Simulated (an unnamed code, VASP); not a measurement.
# GeSe: VASP beside the unnamed code, part 2 of 2

Aim: how closely do two programs agree when they are given the same cell, functional and k mesh? Of the first pair: The structure shown is the start of the unnamed-code relaxation below; VASP solves that cell, so the two are compared at the walk's first step.

VASP 6.6.1 and the unnamed code.

So far: The starting structure; the unnamed code: relaxation, PBE with D3(BJ); VASP: single point, PBE with D3(BJ), start cell, pair 1.

### 3. VASP: single point, PBE with D3(BJ), start cell, pair 1 (continued)

Level of this step: PBE with D3(BJ); plane waves and PAW (Ge_d, Se) (VASP).

Numbers of over 12 decimals in the logs are rounded to 6 here.

From OUTCAR (step 3):

```text
ion  position               nearest neighbor table
   1  0.124  0.750  0.888-   6 2.58   8 2.60   8 2.60
   2  0.624  0.750  0.612-   5 2.58   7 2.60   7 2.60
   3  0.376  0.250  0.388-   8 2.58   6 2.60   6 2.60
   4  0.876  0.250  0.112-   7 2.58   5 2.60   5 2.60
   5  0.855  0.750  0.503-   2 2.58   4 2.60   4 2.60
   6  0.355  0.750  0.997-   1 2.58   3 2.60   3 2.60
   7  0.645  0.250  0.003-   4 2.58   2 2.60   2 2.60
   8  0.145  0.250  0.497-   3 2.58   1 2.60   1 2.60

  LATTYP: Found a simple orthorhombic cell.
 ALAT       =     3.8985410000
 B/A-ratio  =     1.1136548263
 C/A-ratio  =     2.8170707965

 Subroutine GETGRP returns: Found  8 space group operations
 (whereof  2 operations were pure point group operations)

The static configuration has the point symmetry S_2 .
 The point group associated with its full space group is D_2h.

 Found     75 irreducible k-points:

   k-points           NKPTS =     75   k-points in BZ     NKDIM =     75   number of bands    NBANDS=     49

   dimension x,y,z NGX =    80 NGY =   28 NGZ =   30
   dimension x,y,z NGXF=   160 NGYF=   56 NGZF=   60

   ENCUT  =  410.0 eV  30.13 Ry    5.49 a.u.  18.13  6.44  7.17*2*pi/ulx,y,z

   NELECT =      80.0000    total number of electrons

 k-points in reciprocal lattice and weights: Automatic mesh
   0.00000000  0.00000000  0.00000000       0.004
   0.25000000  0.00000000  0.00000000       0.008
   0.50000000  0.00000000  0.00000000       0.004
   0.00000000  0.12500000  0.00000000       0.008
   0.25000000  0.12500000  0.00000000       0.016
   0.50000000  0.12500000  0.00000000       0.008
   0.00000000  0.25000000  0.00000000       0.008
   0.25000000  0.25000000  0.00000000       0.016
   0.50000000  0.25000000  0.00000000       0.008
[...]
0.25000000  0.50000000  0.50000000       0.008
   0.50000000  0.50000000  0.50000000       0.004

 average (electrostatic) potential at core
       1 -74.9985       2 -74.9985       3 -74.9985       4 -74.9985       5 -54.0510
       6 -54.0510       7 -54.0510       8 -54.0510

 E-fermi :   4.5965

 k-point     1 :       0.0000    0.0000    0.0000
  band No.  band energies     occupation
    ...
     36       2.4494      2.00000
     37       2.7341      2.00000
     38       3.1007      2.00000
     39       3.4879      2.00000
     40       4.0111      2.00000
     41       4.9089      0.00000
     42       6.8918      0.00000
     43       6.9291      0.00000
     44       6.9433      0.00000
     45       7.2955      0.00000
    ...

 k-point     2 :       0.2500    0.0000    0.0000
  band No.  band energies     occupation
    ...
     36       2.3459      2.00000
     37       2.6032      2.00000
     38       2.6517      2.00000
     39       3.6138      2.00000
     40       3.9715      2.00000
     41       5.5990      0.00000
     42       6.6833      0.00000
     43       6.7423      0.00000
     44       7.0871      0.00000
     45       7.4654      0.00000
    ...

 k-point     3 :       0.5000    0.0000    0.0000
  band No.  band energies     occupation
    ...
     36       2.2285      2.00000
     37       2.4372      2.00000
     38       2.4372      2.00000
     39       3.8234      2.00000
     40       3.8234      2.00000
     41       6.6062      0.00000
     42       6.6062      0.00000
     43       6.6274      0.00000
     44       6.6274      0.00000
     45       7.6985      0.00000
    ...

 Edisp (eV)   -2.87161

  Total       0.47219     0.92574     1.59743     0.00000     0.00000     0.00000
  in kB       4.06980     7.97890    13.76821     0.00000     0.00000     0.00000
  external pressure =        8.61 kB  Pullay stress =        0.00 kB

  energy-cutoff  :      410.00
  volume of cell :      185.89
      direct lattice vectors                 reciprocal lattice vectors
    10.982466000  0.000000000  0.000000000     0.091054231  0.000000000  0.000000000
     0.000000000  3.898541000  0.000000000     0.000000000  0.256506216  0.000000000
     0.000000000  0.000000000  4.341629000     0.000000000  0.000000000  0.230328294

 POSITION                                       TOTAL-FORCE (eV/Angst)
 -----------------------------------------------------------------------------------
      1.36048      2.92391      3.85750        -0.037203      0.000000      0.073923
      6.85172      2.92391      2.65495        -0.037203      0.000000     -0.073923
      4.13075      0.97464      1.68668         0.037203     -0.000000      0.073923
      9.62198      0.97464      0.48413         0.037203      0.000000     -0.073923
      9.38956      2.92391      2.18225         0.020060      0.000000      0.068524
      3.89833      2.92391      4.33020         0.020060     -0.000000     -0.068524
      7.08414      0.97464      0.01143        -0.020060     -0.000000      0.068524
      1.59291      0.97464      2.15938        -0.020060     -0.000000     -0.068524
 -----------------------------------------------------------------------------------
    total drift:                               -0.000000      0.000000     -0.000235

  FREE ENERGIE OF THE ION-ELECTRON SYSTEM (eV)
  ---------------------------------------------------
  free  energy   TOTEN  =       -36.7015899316 eV

  energy  without entropy=      -36.7015899316  energy(sigma->0) =      -36.70158993

 total charge
# of ion       s       p       d       tot
------------------------------------------
    1        1.315   0.793  10.022  12.130
    2        1.315   0.793  10.022  12.130
    3        1.315   0.793  10.022  12.130
    4        1.315   0.793  10.022  12.130
    5        1.475   2.311   0.034   3.819
    6        1.475   2.311   0.034   3.819
    7        1.475   2.311   0.034   3.819
    8        1.475   2.311   0.034   3.819
--------------------------------------------------
tot         11.160  12.414  40.224  63.799

[... 3 further parts left out ...]
```

The run ends at a pressure of 0.86 GPa, with forces up to 0.083 eV/Å.

### 4. Side by side

Known differences besides the potentials themselves: the data sets hold 120 valence electrons in the unnamed code (on its PAW soft_1 files) and 80 in VASP; the cutoff is 420 eV in the unnamed code and 410 eV in VASP. Total energies have different zeros and are not compared.

Forces (eV/Å; atoms numbered as in POSCAR):

| atom | unnamed code x, y, z | VASP x, y, z |
| --- | --- | --- |
| Ge1 | -0.025, 0.000, 0.060 | -0.037, 0.000, 0.074 |
| Ge2 | -0.025, 0.000, -0.060 | -0.037, 0.000, -0.074 |
| Ge3 | 0.025, 0.000, 0.060 | 0.037, 0.000, 0.074 |
| Ge4 | 0.025, 0.000, -0.060 | 0.037, 0.000, -0.074 |
| Se5 | 0.011, 0.000, 0.058 | 0.020, 0.000, 0.069 |
| Se6 | 0.011, 0.000, -0.058 | 0.020, 0.000, -0.069 |
| Se7 | -0.011, 0.000, 0.058 | -0.020, 0.000, 0.069 |
| Se8 | -0.011, 0.000, -0.058 | -0.020, 0.000, -0.069 |

The forces differ by 9.3 meV/Å r.m.s., which is 20.8 % of the r.m.s. force of 0.045 eV/Å (both taken over all components).

### 5. The unnamed code: relaxation, PBE with D3(BJ)

This run makes the geometry at which the two programs are then compared. The cell compared in this pair holds 187.44 Å³, against 185.89 Å³ for the pair before.

The structure compared here is the end of the unnamed-code relaxation.

This is the run of step 2 again, met here at its other cell.

### 6. VASP: single point, PBE with D3(BJ), cell relaxed in part, pair 2

The same cell, functional, mesh and smearing now go to VASP, with its own data sets.

Contents of INCAR:

```
SYSTEM = GeSe
PREC = Accurate
ENCUT = 500
EDIFF = 1E-06
NELM = 120
ISMEAR = 0
SIGMA = 0.02
LREAL = .FALSE.
ALGO = Normal
GGA = PE
IVDW = 12
NBANDS = 49
LORBIT = 11
LWAVE = .FALSE.
LCHARG = .FALSE.
ISIF = 2
LASPH = .TRUE.
GGA_COMPAT = .FALSE.
EFERMI = MIDGAP
KPAR = 2
```

Contents of POSCAR:

```
GeSe
1.0
   11.0072591053      0.0000000000      0.0000000000
    0.0000000000      3.9221488419      0.0000000000
    0.0000000000      0.0000000000      4.3416291181
Ge Se
4 4
Direct
    0.1246778691      0.7500000000      0.8912346117
    0.6246778691      0.7500000000      0.6087653883
    0.3753221309      0.2500000000      0.3912346117
    0.8753221309      0.2500000000      0.1087653883
    0.8553269606      0.7500000000      0.5031190130
    0.3553269606      0.7500000000      0.9968809870
    0.6446730394      0.2500000000      0.0031190130
    0.1446730394      0.2500000000      0.4968809870
```

Contents of KPOINTS:

```
Automatic mesh
0
Gamma
4 8 8
0 0 0
```

The projector-augmented-wave data sets are Ge_d and Se (PBE family, release 64).

Run with:

```
> mpirun -np 2 vasp_std
```

What it wrote:

```text
[... set-up lines as in an earlier step ...]
 entering main loop
       N       E                     dE             d eps       ncg     rms          rms(c)
DAV:   1     0.896205996367E+03    0.89621E+03   -0.35790E+04  9273   0.336E+03
DAV:   2     0.142497552471E+03   -0.75371E+03   -0.72382E+03  7350   0.942E+02
DAV:   3    -0.206024161910E+02   -0.16310E+03   -0.15564E+03  8488   0.224E+02
DAV:   4    -0.337937693742E+02   -0.13191E+02   -0.12955E+02  8774   0.698E+01
[...]
DAV:  11    -0.338446193577E+02   -0.32258E-04   -0.65213E-05  9634   0.549E-02    0.127E-02
DAV:  12    -0.338446140863E+02    0.52714E-05   -0.13305E-05  7615   0.189E-02    0.324E-03
DAV:  13    -0.338446144710E+02   -0.38476E-06   -0.25924E-06  6466   0.914E-03
   1 F= -.36710088E+02 E0= -.36710088E+02  d E =-.128170-115
```

Hardware: 2 MPI ranks of Intel Xeon Platinum 8488C (Sapphire Rapids), shared host.

Parts of OUTCAR (step 6):

```text
 Edisp (eV)   -2.86547

  Total       0.03706     0.00778     0.73764     0.00000     0.00000     0.00000
  in kB       0.31676     0.06650     6.30519     0.00000     0.00000     0.00000
  external pressure =        2.23 kB  Pullay stress =        0.00 kB

 POSITION                                       TOTAL-FORCE (eV/Angst)
 -----------------------------------------------------------------------------------
      1.37236      2.94161      3.86941        -0.013856     -0.000000      0.011696
      6.87599      2.94161      2.64303        -0.013856      0.000000     -0.011696
      4.13127      0.98054      1.69860         0.013856     -0.000000      0.011696
      9.63490      0.98054      0.47222         0.013856      0.000000     -0.011696
      9.41481      2.94161      2.18436         0.008591      0.000000      0.010560
      3.91118      2.94161      4.32809         0.008591      0.000000     -0.010560
      7.09608      0.98054      0.01354        -0.008591      0.000000      0.010560
      1.59245      0.98054      2.15727        -0.008591      0.000000     -0.010560
 -----------------------------------------------------------------------------------
    total drift:                                0.000000      0.000000     -0.000000

  FREE ENERGIE OF THE ION-ELECTRON SYSTEM (eV)
  ---------------------------------------------------
  free  energy   TOTEN  =       -36.7100881579 eV

  energy  without entropy=      -36.7100881579  energy(sigma->0) =      -36.71008816

[... 1 part as in an earlier step ...]

[... 2 further parts left out ...]
[key lines of the parts left out:]
E-fermi :   4.5183
```

The run ends at a pressure of 0.22 GPa, with forces up to 0.018 eV/Å.

### 7. Differences

What differs besides the data sets and the points named for the pairs above, as far as they apply: the data sets hold 120 valence electrons in the unnamed code (on its PAW soft_1 files) and 80 in VASP; the cutoff is 420 eV in the unnamed code and 500 eV in VASP; the unnamed code's pressure holds a Pulay correction, VASP's none. Total energies have different zeros and are not compared.

Compared:

| quantity | unnamed code | VASP | difference |
| --- | --- | --- | --- |
| pressure (GPa) | 0.21 | 0.22 | -0.01 |
| gap on the k mesh (eV) | 0.649 | 0.642 | +0.006 |

The largest component of a force difference here is 14 meV/Å. A gap on the mesh is an upper bound, since the band edges may lie between its points.

### 8. What came out

```json
{
 "r.m.s. force difference (single point, PBE with D3(BJ), start cell, pair 1)": "9.3 meV/Å",
 "difference in gap on the k mesh (single point, PBE with D3(BJ), cell relaxed in part, pair 2)": "0.0062 eV",
 "r.m.s. force difference (single point, PBE with D3(BJ), cell relaxed in part, pair 2)": "9.0 meV/Å"
}
```

What this shows: The r.m.s. force difference is 9.3 meV/Å (single point, PBE with D3(BJ), start cell, pair 1), within the 12 meV/Å picked in this series as the mark of a large difference. The data sets hold unlike numbers of valence electrons (120 in the unnamed code and 80 in VASP), so part of the differences may come from the potentials. Such differences can come from data sets, numerical settings and the points named under the comparisons, not from the functional's error against experiment.

[Lines on the potential files, build, host, timing and source positions are cut from VASP's logs without a mark.]

[Logs are printed without paths, hosts, clocks, repeated set-up lines and the standing remarks that a program may print on its own settings, such as how far it seeks lower states.]

[Hosts, paths, dates, database ids (printed as entryN), source tags and the programs' standing remarks are cut or masked in the printed files.]

[VASP runs that did not converge can be left out without a line of their own.]
